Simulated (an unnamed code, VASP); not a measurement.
# LiBH4: VASP beside the unnamed code

Aim: how closely do two programs agree when they are given the same cell, functional and k mesh? The cell is taken from a series of runs on this material, whose earlier steps may have relaxed, scaled, displaced or heated it; both programs get it as it stands.

Calculated with the unnamed code; plane waves, with VASP 6.6.1 beside it; HSE06.

## 1. The structure

It takes space group Ama2 (No. 40, orthorhombic). Conventional cell: a = 6.230 Å, b = 5.631 Å, c = 5.568 Å, α = 90.00°, β = 90.00°, γ = 90.00°. Li has 8 H at 1.99 to 2.29 Å and 4 B at 2.46 to 2.58 Å nearest. Nearest to B lie 4 H at 1.21 to 1.22 Å and 4 Li at 2.46 to 2.58 Å. Nearest to H lie 1 B at 1.22 Å and 3 H at 1.98 to 2.02 Å and 1 Li at 2.04 Å. Nearest to H lie 1 B at 1.22 Å and 4 H at 1.91 to 2.07 Å and 2 Li at 2.07 Å. Nearest to H lie 1 B at 1.21 Å and 3 H at 1.91 to 2.00 Å and 2 Li at 1.99 Å. Farther neighbours are not listed.

## 2. The unnamed code: single point, HSE06

Unnamed-code runs on PAW files that the input asks for by source.

A single point takes one fixed geometry, so differences don't come from the geometry; what else differs is listed under the comparison.

The input, input.yaml:

```yaml
crystal:
  lattice:
    - [6.2295151924, 0.0, 0.0]
    - [0.0, 2.8154442762, 2.7837634838]
    - [0.0, -2.8154442762, 2.7837634838]
  atoms:
    - { symbol: Li, position: [0.5, -0.0044851688, -0.0044851688] }
    - { symbol: Li, position: [0.0, -0.0044851688, -0.0044851688] }
    - { symbol: B, position: [0.75, 0.5153657836, 0.9859214389] }
    - { symbol: B, position: [0.25, 0.9859214389, 0.5153657836] }
    - { symbol: H, position: [0.5908240637, 0.5319886237, 0.1650200884] }
    - { symbol: H, position: [0.4091759363, 0.1650200884, 0.5319886237] }
    - { symbol: H, position: [0.9091759363, 0.5319886237, 0.1650200884] }
    - { symbol: H, position: [0.0908240637, 0.1650200884, 0.5319886237] }
    - { symbol: H, position: [0.75, 0.7332981986, 0.7718240654] }
    - { symbol: H, position: [0.25, 0.7718240654, 0.7332981986] }
    - { symbol: H, position: [0.75, 0.2550858694, 0.8210585575] }
    - { symbol: H, position: [0.25, 0.8210585575, 0.2550858694] }
kpoints:
  mp_grid: { grid: [3, 4, 4] }
hamiltonian:
  xc: hse06
  pseudopotentials: { kind: paw, source: dft }
scf:
  occupations: { method: fixed }
  n_extra_bands: 8
  lower_state_search: "off"
  convergence: { dr2_threshold: 1.0e-09 }
output:
  eigenvalues: true
```

Command:

```
> dft run input.yaml --threads 32 --pin off --max-ram 82944MiB --backend cuda --events-out ev --progress --plain --runs-dir out --devices 1 --max-vram 78GiB
```

Numbers of over 12 decimals in the logs are rounded to 6 here.

Log:

```text
scf.n_extra_bands = 8 over 10 filled bands (N_el = 20.0): the run solves 18 bands
GPUs: using 1 of 1 available (devices: 1).
Engine: dft, aarch64-unknown-linux-gnu
Pseudopotentials: kind: paw
Pseudopotential: Li, paw, valence charge 3, recommended cutoff 780 eV (normal), Li.paw
Pseudopotential: B, paw, valence charge 3, recommended cutoff 710 eV (normal), B.paw
Pseudopotential: H, paw, valence charge 1, recommended cutoff 800 eV (normal), H.paw
Functional definition: HSE06
  parameter a = 0.25
  parameter omega = 0.11/bohr
  exchange = pbe_x - a*pbe_x_sr(omega) + a*exact_x_sr(omega)
  correlation = pbe_c
davidson cushion auto → on  (no smearing: the cushion is to keep the highest requested band from converging to the state above it; pin scf.eigensolver.cushion to override)
device memory: the entry about to start is reckoned to put 1.2 GiB on a device that reports 151.2 GiB free (of which the cap on the GPU budget leaves the run 78.0 GiB)
GPU FFT provider: cuFFT
GPU libraries: cuBLAS 13.8.1, cuFFT 12.4.0, cuSOLVER 12.3.2
GPU matrix products: emulated (plane waves: as basis.precision tells), large ones in fixed point in workspaces of 1.00 GiB
Crystal: 12 atoms, lattice volume = 97.648 Å³
Basis set: ecut = 800 eV, 4993 PW (Γ)
Bands: 18, of which v1, the nominal top of the filled ones, is band 10 counted from 1 (9 counted from 0)
Symmetry: 4 space group operations
Space group: Ama2 (ITA 40), of the structure as read, at distance tolerance 4.6e-5 Å
k-points: 14 of 48 (time reversal used)
Non-local potential: Li, projectors of the file, l = 0: 2, l = 1: 1, l = 2: 2
Non-local potential: B, projectors of the file, l = 0: 3, l = 1: 2
Non-local potential: H, projectors of the file, l = 0: 2, l = 1: 1, l = 2: 1
PAW form: soft (Blöchl's): semilocal exchange-correlation on the pseudo side does not see the compensation charge
PAW frozen core: B, regenerated for the run's functional, and the local potential with it (the file was generated under x = pbe(κ = 0.804, μ = 0.219515), c = pbe(β = 0.066725))
PAW one-centre angular grid: Li, 110 points (default); XC on 64 Gauss nodes
PAW one-centre angular grid: B, 110 points (default); XC on 64 Gauss nodes
PAW one-centre angular grid: H, 110 points (default); XC on 64 Gauss nodes
Initial density: superposition of atomic densities (chi_scale 0.1, normalization cell, long waves kept (reshape's long-wave potential 0.00 eV rms))
Initial wavefunctions: pseudopotential atomic-orbital guess
GPU buffer pool allocated for 96000 grid points (all kernels)
GPU transforms: local potential and band sums: pruned to the plane-wave sphere, on 60×40×40
Functional: x = pbe(κ = 0.804, μ = 0.219515), c = pbe(β = 0.066725), warm-up for x = pbe(κ = 0.804, μ = 0.219515) + 0.25 (exact − pbe) at short range (hse, ω = 0.207870 Å⁻¹), c = pbe(β = 0.066725); HSE06 as pw.x's `hse` composes it (authors' and Libxc's form: `xc: wpbeh`)
SCF iter   1: F=—  HF=-856.460409 eV  |F-HF|=—  |Δ(HF+E_count)|=         —  Δρ=1.00e-1  dr2=1.28e1  ethr=1.00e-1  ⟨swp⟩=5.4  Hψ=970  notcnv=0
preconditioner: auto → none  [insulator: Δε(μ)=7.337 eV  Ē_g=12.901 eV  n_scr=16 (ndim 8)  ℏωp=15.0 eV  f_vac=0.000]
iter 2 solved again at ethr=4.64e-3 eV; its pass at ethr=6.40e-2 eV (dr2=9.27e-1 eV) is discarded
SCF iter   2: F=—  HF=-852.217148 eV  |F-HF|=—  |Δ(HF+E_count)|=    4.24e0  Δρ=3.86e-2  dr2=9.52e-1  ethr=4.64e-3  ⟨swp⟩=2.8  Hψ=1238  notcnv=0  defer=3
SCF iter   3: F=—  HF=-851.971121 eV  |F-HF|=—  |Δ(HF+E_count)|=   2.46e-1  Δρ=1.16e-2  dr2=9.56e-2  ethr=4.64e-3  ⟨swp⟩=2.2  Hψ=563  notcnv=0  defer=1
SCF iter   4: F=-851.958268 eV  HF=-851.958066 eV  |F-HF|=2.02e-4  |Δ(HF+E_count)|=   1.31e-2  Δρ=1.13e-3  dr2=1.03e-3  ethr=4.78e-4  ⟨swp⟩=3.2  Hψ=617  notcnv=0
SCF 1 stopped early in 4 iterations: F = -851.958268 eV  dr2 = 1.03e-3
  greatest PAW one-centre occupation: 0.923 electrons in one spin orbital (limit 2), on the Li atom at site 1 (counted from 0), in its partial waves of l = 0
device memory: the entry about to start is reckoned to put 1.7 GiB (of the 1.9 GiB reckoned in all, the device holds 0.2 GiB already) on a device that reports 151.0 GiB free (of which the cap on the GPU budget leaves the run 77.8 GiB)
GPU FFT provider: cuFFT
GPU libraries: cuBLAS 13.8.1, cuFFT 12.4.0, cuSOLVER 12.3.2
GPU matrix products: emulated (plane waves: as basis.precision tells), large ones in fixed point in workspaces of 1.00 GiB
Initial density: handed on by an earlier stage of this run
Initial wavefunctions: those handed on with the density
GPU buffer pool allocated for 96000 grid points (all kernels)
GPU transforms: local potential and band sums: pruned to the plane-wave sphere, on 60×40×40
Functional: x = pbe(κ = 0.804, μ = 0.219515) + 0.25 (exact − pbe) at short range (hse, ω = 0.207870 Å⁻¹), c = pbe(β = 0.066725); HSE06 as pw.x's `hse` composes it (authors' and Libxc's form: `xc: wpbeh`)
Exchange kernel: α = 0.2500, screened, ω = 0.2079 Å⁻¹, Wigner–Seitz truncation, v(0) = 1037.1171 eV·Å³, q-mesh 3×4×4, nearest image of the exchange supercell L = 15.84 Å, pair-density grid 36×24×24, without the augmentation charges, whose exchange is taken in its separable form by FFT convolution over the k-point mesh (sized by the pseudopotential files, 60×40×40 at the most), smooth part of the exact exchange by density-matrix convolution in up to 6.07 GiB of GPU memory as planned if the GPU has room (build and FFT work areas not counted)
Frozen-core exchange: fock
SCF iter   1: F=—  HF=-852.712984 eV  |F-HF|=—  |Δ(HF+E_count)|=         —  Δρ=3.19e-3  dr2=4.32e-3  ethr=5.14e-5  ⟨swp⟩=5.8  Hψ=1121  notcnv=0
preconditioner: auto → none  [insulator: Δε(μ)=6.612 eV  Ē_g=13.273 eV  n_scr=16 (ndim 8)  ℏωp=15.0 eV  f_vac=0.010]
SCF iter   2: F=—  HF=-852.713043 eV  |F-HF|=—  |Δ(HF+E_count)|=   5.89e-5  Δρ=1.51e-3  dr2=9.78e-4  ethr=1.96e-5  ⟨swp⟩=3.0  Hψ=598  notcnv=0
SCF iter   3: F=—  HF=-852.716344 eV  |F-HF|=—  |Δ(HF+E_count)|=   3.30e-3  Δρ=3.30e-4  dr2=8.49e-5  ethr=3.61e-6  ⟨swp⟩=4.0  Hψ=816  notcnv=0
SCF iter   4: F=—  HF=-852.716324 eV  |F-HF|=—  |Δ(HF+E_count)|=   1.92e-5  Δρ=2.52e-5  dr2=6.14e-6  ethr=3.83e-7  ⟨swp⟩=3.0  Hψ=696  notcnv=0
SCF iter   5: F=-852.716367 eV  HF=-852.716369 eV  |F-HF|=1.80e-6  |Δ(HF+E_count)|=   4.43e-5  Δρ=6.27e-5  dr2=3.24e-6  ethr=1.65e-9  ⟨swp⟩=5.8  Hψ=1095  notcnv=0  defer=2
SCF 2 stopped early in 5 iterations: F = -852.716367 eV  dr2 = 3.24e-6
  greatest PAW one-centre occupation: 0.925 electrons in one spin orbital (limit 2), on the Li atom at site 0 (counted from 0), in its partial waves of l = 0
hybrid outer 1: dexx = +3.504e-3 eV, tail = 8.68e-6 eV
GPU FFT provider: cuFFT
GPU libraries: cuBLAS 13.8.1, cuFFT 12.4.0, cuSOLVER 12.3.2
GPU matrix products: emulated (plane waves: as basis.precision tells), large ones in fixed point in workspaces of 1.00 GiB
GPU buffer pool allocated for 96000 grid points (all kernels)
GPU transforms: local potential and band sums: pruned to the plane-wave sphere, on 60×40×40
Exchange kernel: α = 0.2500, screened, ω = 0.2079 Å⁻¹, Wigner–Seitz truncation, v(0) = 1037.1171 eV·Å³, q-mesh 3×4×4, nearest image of the exchange supercell L = 15.84 Å, pair-density grid 36×24×24, without the augmentation charges, whose exchange is taken in its separable form by FFT convolution over the k-point mesh (sized by the pseudopotential files, 60×40×40 at the most), smooth part of the exact exchange by density-matrix convolution in up to 6.07 GiB of GPU memory as planned if the GPU has room (build and FFT work areas not counted)
Frozen-core exchange: fock
SCF iter   1: F=—  HF=-852.716361 eV  |F-HF|=—  |Δ(HF+E_count)|=         —  Δρ=1.85e-5  dr2=1.72e-7  ethr=2.17e-7  ⟨swp⟩=2.4  Hψ=570  notcnv=0
preconditioner: auto → none  [insulator: Δε(μ)=6.654 eV  Ē_g=13.293 eV  n_scr=16 (ndim 8)  ℏωp=15.0 eV  f_vac=0.018]
iter 2 solved again at ethr=7.39e-11 eV; its pass at ethr=8.24e-10 eV (dr2=1.48e-8 eV) is discarded
SCF iter   2: F=—  HF=-852.716361 eV  |F-HF|=—  |Δ(HF+E_count)|=   1.33e-8  Δρ=6.87e-6  dr2=2.16e-8  ethr=7.39e-11  ⟨swp⟩=2.1  Hψ=1438  notcnv=0
SCF iter   3: F=—  HF=-852.716361 eV  |F-HF|=—  |Δ(HF+E_count)|=  6.64e-10  Δρ=1.49e-6  dr2=1.05e-8  ethr=7.28e-11  ⟨swp⟩=3.0  Hψ=634  notcnv=0
SCF iter   4: F=—  HF=-852.716361 eV  |F-HF|=—  |Δ(HF+E_count)|=   5.98e-8  Δρ=2.76e-6  dr2=7.87e-9  ethr=3.68e-12  ⟨swp⟩=6.1  Hψ=1120  notcnv=0  defer=6
SCF iter   5: F=-852.716361 eV  HF=-852.716361 eV  |F-HF|=5.25e-11  |Δ(HF+E_count)|=   3.01e-9  Δρ=4.00e-7  dr2=1.89e-10  ethr=3.68e-12  ⟨swp⟩=4.1  Hψ=859  notcnv=0
SCF 3 converged in 5 iterations: F = -852.716361 eV  dr2 = 1.89e-10
  greatest PAW one-centre occupation: 0.925 electrons in one spin orbital (limit 2), on the Li atom at site 1 (counted from 0), in its partial waves of l = 0
hybrid outer 2: dexx = +6.260e-8 eV, tail = 6.96e-10 eV, Δε = 4.73e-4 eV (about 8.60e-6 eV left of the loop's levels)
hybrid SCF converged: 2 outer / 10 inner (+4 warm-up), last move |dexx| = 6.26e-8 eV, tail = 6.96e-10 eV
Stability not checked: this state was not tested for a lower state beside it, because the functional holds exact exchange (a hybrid, or Hartree-Fock), whose exchange loop this test does not read (fock_operator; see scf.lower_state_search)
Free energy (F): -852.716361 eV
Frozen-core exchange: fock
Harris-Foulkes:  -852.716361 eV  (|F-HF|=5.25e-11)
Internal energy: -852.716361 eV  (E = F + TS)
E sigma→0 (E₀):  -852.716361 eV
Fermi energy:    -2.970078 eV
--- Per-component energies (eV) ---
  E_band       = -287.334766
  E_kinetic    = 349.357436
  E_local      = -669.254058  (includes V_loc(G=0)·N_el)
  E_nonlocal   = -20.211237
  E_hartree    = 190.377496
  E_xc         = -155.715459
  E_vxc        = -188.879330  (∫ρ·V_xc dr)
  E_exx        = -48.745981  (= α·E_x^exact, valence–valence)
  E_paw        = -189.464066  (= ΣΔE_a)
  E_vpaw       = -41.610494  (= ΣTr[D̂ρ^β])
  E_aug_tail   = -0.000147  (compensation charges beyond the density's cutoff)
  E_ewald      = -309.034818
  E_core_change = -0.025529  (= ΣΔE_core)
  E_smearing   = -0.000000  (= −TS)
  E_closure    = 0.000000  (closes the sum)
  Σ components = -852.716361   (vs F -852.716361, Δ=0.00e0)
--- Band table (eV; the first three rows and the last of 14) ---
[... rows of the band table ...]
```

The job ended after 2.9 s (1 × NVIDIA GB200 (shared by up to 2 runs) with 32 threads of Arm Neoverse V2, shared host; peak memory 1.5 GiB).

(Continued in part 2 of 2.)

[Lines on the potential files, build, host, timing and source positions are cut from VASP's logs without a mark.]

[Logs are printed without paths, hosts, clocks, repeated set-up lines and the standing remarks that a program may print on its own settings, such as how far it seeks lower states.]

[Hosts, paths, dates, database ids (printed as entryN), source tags and the programs' standing remarks are cut or masked in the printed files.]

[VASP runs that did not converge can be left out without a line of their own.]
